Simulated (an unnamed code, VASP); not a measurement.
# Cross-check of RbCdF3 (Pm-3m) between VASP and the unnamed code

One calculation is typed for both programs; each brings its own data sets. How far apart do they land? The cell is taken from a series of runs on this material, whose earlier steps may have relaxed, scaled, displaced or heated it; both programs get it as it stands.

Main program and level: unnamed code; plane waves, with VASP 6.6.1 beside it; PBEsol.

## (1) The structure

It takes space group Pm-3m (No. 221, cubic). The conventional cell has a = 4.425 Å, b = 4.425 Å, c = 4.425 Å, α = 90.00°, β = 90.00°, γ = 90.00°. Rb has 12 F at 3.13 Å nearest. Cd has 6 F at 2.21 Å nearest. Nearest to F lie 2 Cd at 2.21 Å and 4 Rb at 3.13 Å. Farther neighbours and most contacts between anions are not listed.

## (2) the unnamed code: relaxation of cell and atoms, PBEsol

The unnamed code runs on its PAW soft_1 files.

The relaxed volume is the usual yardstick between codes: in a stiff, nearly cubic crystal its relative difference is about their pressure difference at one cell divided by the bulk modulus.

Input file input.yaml:

```yaml
crystal:
  lattice:
    - [4.4249807, 0.0, 0.0]
    - [0.0, 4.4249807, 0.0]
    - [0.0, 0.0, 4.4249807]
  atoms:
    - { symbol: Rb, position: [0.0, 0.0, 0.0] }
    - { symbol: Cd, position: [0.5, 0.5, 0.5] }
    - { symbol: F, position: [0.0, 0.5, 0.5] }
    - { symbol: F, position: [0.5, 0.0, 0.5] }
    - { symbol: F, position: [0.5, 0.5, 0.0] }
basis:
  ecutwfc: 420
  xc_grid: 2
hamiltonian:
  xc: pbesol
  pseudopotentials: { kind: paw, paw: { folder: soft_1 }, xc_functional: pbe }
kpoints:
  mp_grid: { grid: [6, 6, 6] }
scf:
  occupations: { method: fixed }
  max_iter: 100
relax:
  f_tol: 0.005
  max_steps: 60
  cell: {}
output:
  forces: true
  stress: true
checkpoint:
  write: "../cell.run"
  compress: false
  write_wavefunctions: false
  write_every: 100000
```

Run with:

```sh
$ dft run input.yaml --threads 4 --pin off --max-ram 15073MiB --backend cpu --events-out ev --progress --plain --runs-dir out
```

Numbers of over 12 decimals in the logs are rounded to 6 here.

Output:

```text
Engine: dft, aarch64-unknown-linux-gnu
Pseudopotentials: kind: paw
Pseudopotential: Rb, paw, valence charge 9, recommended cutoff 420 eV (normal), soft_1/Rb.paw
Pseudopotential: Cd, paw, valence charge 20, recommended cutoff 420 eV (normal), soft_1/Cd.paw
Pseudopotential: F, paw, valence charge 7, recommended cutoff 420 eV (normal), soft_1/F.paw
Functional definition: PBEsol
  exchange = pbesol_x
  correlation = pbesol_c
Crystal: 5 atoms, lattice volume = 86.643 Å³
Basis set: ecut = 420 eV, 1743 PW (Γ), exchange–correlation on 60×60×60 points (8 copies of the dense FFT grid, shifted against one another)
Bands: 30, of which v1, the nominal top of the filled ones, is band 25 counted from 1 (24 counted from 0)
Symmetry: 48 space group operations
Space group: Pm-3m (ITA 221), of the structure as read, at distance tolerance 4.4e-5 Å
k-points: 20 of 216
Non-local potential: Rb, projectors of the file, l = 0: 3, l = 1: 2, l = 2: 2
Non-local potential: Cd, projectors of the file, l = 0: 3, l = 1: 2, l = 2: 2, l = 3: 1
Non-local potential: F, projectors of the file, l = 0: 2, l = 1: 2, l = 2: 1
PAW form: soft (Blöchl's): semilocal exchange-correlation on the pseudo side does not see the compensation charge
PAW frozen core: Rb, regenerated for the run's functional, and the local potential with it (the file was generated under x = pbe(κ = 0.804, μ = 0.219515), c = pbe(β = 0.066725))
PAW frozen core: Cd, regenerated for the run's functional, and the local potential with it (the file was generated under x = pbe(κ = 0.804, μ = 0.219515), c = pbe(β = 0.066725))
PAW frozen core: F, regenerated for the run's functional, and the local potential with it (the file was generated under x = pbe(κ = 0.804, μ = 0.219515), c = pbe(β = 0.066725))
PAW one-centre angular grid: Rb, 110 points (default); XC on 64 Gauss nodes
PAW one-centre angular grid: Cd, 590 points (default); XC on 64 Gauss nodes
PAW one-centre angular grid: F, 110 points (default); XC on 64 Gauss nodes
Initial density: superposition of atomic densities (chi_scale 0.1, normalization cell, long waves kept (reshape's long-wave potential 0.00 eV rms))
Initial wavefunctions: pseudopotential atomic-orbital guess
Functional: x = pbesol(κ = 0.804, μ = 0.123457), c = pbesol(β = 0.046)
SCF iter   1: F=—  HF=-13815.371897 eV  |F-HF|=—  |Δ(HF+E_count)|=         —  Δρ=2.08e-1  dr2=3.14e1  ethr=3.10e-3  ⟨swp⟩=4.7  Hψ=2191  notcnv=0  defer=53
preconditioner: auto → Resta (q_TF=auto, 2.489 Å⁻¹)  ε∞=3.9  [insulator: Δε(μ)=0.544 eV  Ē_g=14.743 eV  n_scr=26 (ndim 8)  ℏωp=25.2 eV  f_vac=0.041  ε∞_Penn≈3.9]
SCF iter   2: F=—  HF=-13806.959406 eV  |F-HF|=—  |Δ(HF+E_count)|=    8.41e0  Δρ=7.35e-2  dr2=2.63e0  ethr=3.10e-3  ⟨swp⟩=3.9  Hψ=1618  notcnv=0  defer=52
SCF iter   3: F=—  HF=-13806.353763 eV  |F-HF|=—  |Δ(HF+E_count)|=   6.06e-1  Δρ=2.19e-2  dr2=4.81e-1  ethr=3.10e-3  ⟨swp⟩=2.0  Hψ=1204  notcnv=0  defer=15
automatic band count: iteration 3 solves 29 bands in place of 30: the levels show a gap, and the empty bands left out lie too high to hold charge; the band table lists the bands solved (type scf.n_extra_bands for more)
SCF iter   4: F=—  HF=-13806.216933 eV  |F-HF|=—  |Δ(HF+E_count)|=   1.37e-1  Δρ=5.34e-3  dr2=3.55e-2  ethr=9.63e-4  ⟨swp⟩=2.7  Hψ=1061  notcnv=0  defer=31
SCF iter   5: F=—  HF=-13806.215443 eV  |F-HF|=—  |Δ(HF+E_count)|=   1.49e-3  Δρ=2.09e-3  dr2=3.49e-3  ethr=7.11e-5  ⟨swp⟩=2.4  Hψ=1134  notcnv=0  defer=35
SCF iter   6: F=—  HF=-13806.216743 eV  |F-HF|=—  |Δ(HF+E_count)|=   1.30e-3  Δρ=5.28e-4  dr2=1.78e-4  ethr=6.99e-6  ⟨swp⟩=3.0  Hψ=1083  notcnv=0  defer=34
SCF iter   7: F=—  HF=-13806.216796 eV  |F-HF|=—  |Δ(HF+E_count)|=   5.24e-5  Δρ=8.49e-5  dr2=4.78e-6  ethr=3.55e-7  ⟨swp⟩=2.0  Hψ=1102  notcnv=0  defer=33
SCF iter   8: F=—  HF=-13806.216454 eV  |F-HF|=—  |Δ(HF+E_count)|=   3.42e-4  Δρ=2.03e-5  dr2=2.30e-7  ethr=9.56e-9  ⟨swp⟩=2.0  Hψ=986  notcnv=0  defer=9
SCF iter   9: F=-13806.216454 eV  HF=-13806.216454 eV  |F-HF|=2.40e-9  |Δ(HF+E_count)|=   1.52e-7  Δρ=2.36e-6  dr2=2.57e-9  ethr=2.00e-10  ⟨swp⟩=4.4  Hψ=2050  notcnv=0
SCF 1 converged in 9 iterations: F = -13806.216454 eV  dr2 = 2.57e-9
  greatest PAW one-centre occupation: 1.000 electrons in one spin orbital (limit 2), on the Cd atom at site 1 (counted from 0), in its partial waves of l = 0
relax step   1: F+E_penalty+E_count = -13806.21645370 eV  Δ(F+E_penalty+E_count) = +0.000e0 eV  max|allowed force component| = 4.399e-29 eV/Å  Δτ_max = 0.0000 Å  P = -0.575 GPa  Ω = 86.643 Å³  (9 SCF iters, dr2 threshold 1.00e-7 eV, accepted)
[...]
relax step   2: F+E_penalty+E_count = -13806.21906342 eV  Δ(F+E_penalty+E_count) = -2.610e-3 eV  max|allowed force component| = 4.170e-29 eV/Å  Δτ_max = 0.0000 Å  P = -0.044 GPa  Ω = 85.929 Å³  energy of the carried Pulay correction = +1.222e-3 eV  (5 SCF iters, dr2 threshold 5.00e-7 eV, accepted)
[...]
relax step   3: F+E_penalty+E_count = -13806.21806487 eV  Δ(F+E_penalty+E_count) = +9.986e-4 eV  max|allowed force component| = 1.242e-29 eV/Å  Δτ_max = 0.0000 Å  P = -0.072 GPa  Ω = 85.929 Å³  stress off target by 7.19e-2 GPa  SCF on the basis re-selected at this cell (its energy is not comparable with the rows above)  (7 SCF iters)
[...]
relax step   4: F+E_penalty+E_count = -13806.21824814 eV  Δ(F+E_penalty+E_count) = -1.833e-4 eV  max|allowed force component| = 1.250e-28 eV/Å  Δτ_max = 0.0000 Å  P = -0.000 GPa  Ω = 85.833 Å³  energy of the carried Pulay correction = +1.616e-4 eV  (5 SCF iters, dr2 threshold 1.29e-8 eV, accepted)
[...]
relax step   5: F+E_penalty+E_count = -13806.21816996 eV  Δ(F+E_penalty+E_count) = +7.818e-5 eV  max|allowed force component| = 4.828e-29 eV/Å  Δτ_max = 0.0000 Å  P = -0.002 GPa  Ω = 85.833 Å³  stress off target by 2.45e-3 GPa  SCF on the basis re-selected at this cell (its energy is not comparable with the rows above)  (5 SCF iters)
basis re-selected at this cell: Δ(F+E_penalty+E_count) = +7.818e-5 eV, ΔP = -0.002 GPa vs the last step (what re-selecting the basis moved, of the pressure what is left beyond the Pulay correction that the steps carried, after the strain that the cell walked since its last selection, with what the two solves' SCF thresholds leave and, on support functions, any second-order correction that the steps lacked; it is no m [...]
SCF converged after 5 iterations
Free energy (F): -13806.218170 eV
Harris-Foulkes:  -13806.218170 eV  (|F-HF|=0.00e0)
Internal energy: -13806.218170 eV  (E = F + TS)
E sigma→0 (E₀):  -13806.218170 eV
Fermi energy:    4.413990 eV
--- Per-component energies (eV) ---
  E_band       = -644.688118
  E_kinetic    = 1213.133879
  E_local      = -6486.969276  (includes V_loc(G=0)·N_el)
  E_nonlocal   = 578.301058
  E_hartree    = 2743.996849
  E_xc         = -505.502084
  E_vxc        = -617.465395  (∫ρ·V_xc dr)
  E_paw        = -7199.840133  (= ΣΔE_a)
  E_vpaw       = -819.683742  (= ΣTr[D̂ρ^β])
  E_aug_tail   = 0.002107  (compensation charges beyond the density's cutoff)
  E_ewald      = -4149.933530
  E_core_change = 0.592960  (= ΣΔE_core)
  E_smearing   = -0.000000  (= −TS)
  E_closure    = 0.000000  (closes the sum)
  Σ components = -13806.218170   (vs F -13806.218170, Δ=0.00e0)
--- Forces (eV/Å), atoms counted from 1 ---
  atom   1  Rb     0.00000000    -0.00000000    -0.00000000
  atom   2  Cd     0.00000000     0.00000000     0.00000000
  atom   3  F      0.00000000     0.00000000     0.00000000
  atom   4  F      0.00000000     0.00000000     0.00000000
  atom   5  F     -0.00000000    -0.00000000     0.00000000
  max |Σ_I F_I| component: 1.17e-28 eV/Å
--- Stress (GPa, compression-positive) ---
       -0.002452       0.000000      -0.000000
        0.000000      -0.002452       0.000000
       -0.000000       0.000000      -0.002452
  P = ⅓ Tr σ = -0.0025 GPa (-0.025 kbar)
--- Relaxed structure (3 steps of the walk, 3 accepted, 2 SCFs on fresh bases) ---
  F+E_penalty+E_count = -13806.21816996 eV   max|allowed force component| = 4.828e-29 eV/Å   (the final SCF, on the basis selected at the relaxed cell)
  cell:  # Å, volume = 85.8330 Å³
    - [4.411146, 0, 0]
    - [0, 4.411146, 0.0]
    - [0, 0.0, 4.411146]
  atoms:
    - { symbol: Rb, position: [0, 0, 0] }
    - { symbol: Cd, position: [0.500000, 0.500000, 0.500000] }
    - { symbol: F, position: [0, 0.500000, 0.500000] }
    - { symbol: F, position: [0.500000, 0, 0.500000] }
    - { symbol: F, position: [0.500000, 0.500000, 0] }
```

Run time: 3.9 s. Hardware: 4 threads of Arm Neoverse V2, shared host; peak memory 0.39 GiB.

The column dr2 measures how far the density is from self-consistency, as an energy; F and HF (Harris–Foulkes) agree once it is small.

## (3) VASP: relaxation of cell and atoms, PBEsol

The same cell, functional and mesh now go to VASP, with its own data sets.

Lines of VASP's logs that name or quote its potential files are left out.

Input file INCAR:

```
SYSTEM = RbCdF3
PREC = Accurate
ENCUT = 600
EDIFF = 1E-07
NELM = 120
ISMEAR = 0
SIGMA = 0.01
LREAL = .FALSE.
ALGO = Normal
GGA = PS
NBANDS = 27
LORBIT = 11
LWAVE = .FALSE.
LCHARG = .FALSE.
ISIF = 3
IBRION = 2
NSW = 80
EDIFFG = -0.005
LASPH = .TRUE.
GGA_COMPAT = .FALSE.
NELMIN = 4
EFERMI = MIDGAP
KPAR = 2
```

Input file POSCAR:

```
RbCdF3
1.0
    4.4249810000      0.0000000000      0.0000000000
    0.0000000000      4.4249810000      0.0000000000
    0.0000000000      0.0000000000      4.4249810000
Rb Cd F
1 1 3
Direct
    0.0000000000      0.0000000000      0.0000000000
    0.5000000000      0.5000000000      0.5000000000
    0.0000000000      0.5000000000      0.5000000000
    0.5000000000      0.0000000000      0.5000000000
    0.5000000000      0.5000000000      0.0000000000
```

Input file KPOINTS:

```
Automatic mesh
0
Gamma
6 6 6
0 0 0
```

PAW data sets: Rb_sv, Cd and F (PBE family, release 64).

Run with:

```sh
$ mpirun -np 2 vasp_std
```

Output:

```text
[banner, memory and clock lines left out]
running    2 mpi-ranks, on    1 nodes
 distrk:  each k-point on    1 cores,    2 groups
 distr:  one band on    1 cores,    1 groups

 POSCAR found type information on POSCAR RbCdF
 POSCAR found :  3 types and       5 ions
|                                                                             |
|               ----> ADVICE to this user running VASP <----                  |
|                                                                             |
|     You enforced a specific xc type in the INCAR file but a different       |
|     [... a line on the potential file left out ...]
|     I HOPE YOU KNOW WHAT YOU ARE DOING!                                     |
|                                                                             |

 LDA part: xc-table for (Slater+PW92), standard interpolation
 POSCAR, INCAR and KPOINTS ok, starting setup
 FFT: planning ... GRIDC
 FFT: planning ... GRID_SOFT
 FFT: planning ... GRID
 WAVECAR not read
 entering main loop
       N       E                     dE             d eps       ncg     rms          rms(c)
DAV:   1     0.347567079692E+03    0.34757E+03   -0.25218E+04  1080   0.170E+03
DAV:   2    -0.222154680629E+01   -0.34979E+03   -0.33999E+03  1279   0.383E+02
DAV:   3    -0.221259240251E+02   -0.19904E+02   -0.19846E+02  1284   0.973E+01
DAV:   4    -0.225280300814E+02   -0.40211E+00   -0.40176E+00  1618   0.116E+01
DAV:   5    -0.225308902969E+02   -0.28602E-02   -0.28600E-02  1239   0.929E-01    0.119E+01
DAV:   6    -0.202055681950E+02    0.23253E+01   -0.82127E+00  1466   0.371E+01    0.889E+00
DAV:   7    -0.202226057759E+02   -0.17038E-01   -0.10829E+00  1166   0.808E+00    0.559E+00
DAV:   8    -0.202050765894E+02    0.17529E-01   -0.31955E-01  1153   0.434E+00    0.107E+00
DAV:   9    -0.201842565236E+02    0.20820E-01   -0.88583E-02  1218   0.246E+00    0.152E-01
DAV:  10    -0.201851073748E+02   -0.85085E-03   -0.58853E-03  1312   0.660E-01    0.143E-01
DAV:  11    -0.201852359670E+02   -0.12859E-03   -0.18291E-04  1511   0.116E-01    0.702E-02
DAV:  12    -0.201853126680E+02   -0.76701E-04   -0.24479E-04  1143   0.129E-01    0.216E-02
DAV:  13    -0.201853140332E+02   -0.13653E-05   -0.11014E-05  1316   0.297E-02    0.301E-03
DAV:  14    -0.201853141230E+02   -0.89740E-07   -0.47272E-07  1258   0.761E-03
   1 F= -.20185314E+02 E0= -.20185314E+02  d E =-.201853E+02
 curvature:   0.00 expect dE= 0.000E+00 dE for cont linesearch  0.000E+00
 trial: gam= 0.00000 g(F)=  0.000E+00 g(S)=  0.332E-03 ort = 0.000E+00 (trialstep = 0.100E+01)
 search vector abs. value=  0.332E-03
 bond charge predicted
       N       E                     dE             d eps       ncg     rms          rms(c)
DAV:   1    -0.201896469817E+02   -0.43329E-02   -0.83150E-02  1104   0.252E+00    0.485E-01
DAV:   2    -0.201858463538E+02    0.38006E-02   -0.15137E-02  1143   0.887E-01    0.108E-01
DAV:   3    -0.201855451531E+02    0.30120E-03   -0.67131E-04  1165   0.352E-01    0.104E-01
DAV:   4    -0.201854986166E+02    0.46537E-04   -0.15810E-04  1476   0.993E-02    0.694E-02
DAV:   5    -0.201854959405E+02    0.26761E-05   -0.29891E-05  1701   0.480E-02    0.816E-03
DAV:   6    -0.201854954937E+02    0.44682E-06   -0.65327E-06  1686   0.345E-02    0.453E-03
DAV:   7    -0.201854961903E+02   -0.69660E-06   -0.76063E-07  1287   0.645E-03    0.107E-03
DAV:   8    -0.201854962458E+02   -0.55457E-07   -0.70791E-08   645   0.329E-03
   2 F= -.20185496E+02 E0= -.20185496E+02  d E =-.182123E-03
 trial-energy change:   -0.000182  1 .order   -0.000178   -0.000332   -0.000025
 step:   1.0739(harm=  1.0800)  dis= 0.00000  next Energy=   -20.185497 (dE=-0.183E-03)
 reached required accuracy - stopping structural energy minimisation
```

(Continued in part 2 of 2.)

[Lines on the potential files, build, host, timing and source positions are cut from VASP's logs without a mark.]

[Logs are printed without paths, hosts, clocks, repeated set-up lines and the standing remarks that a program may print on its own settings, such as how far it seeks lower states.]

[Hosts, paths, dates, database ids (printed as entryN), source tags and the programs' standing remarks are cut or masked in the printed files.]

[VASP runs that did not converge can be left out without a line of their own.]
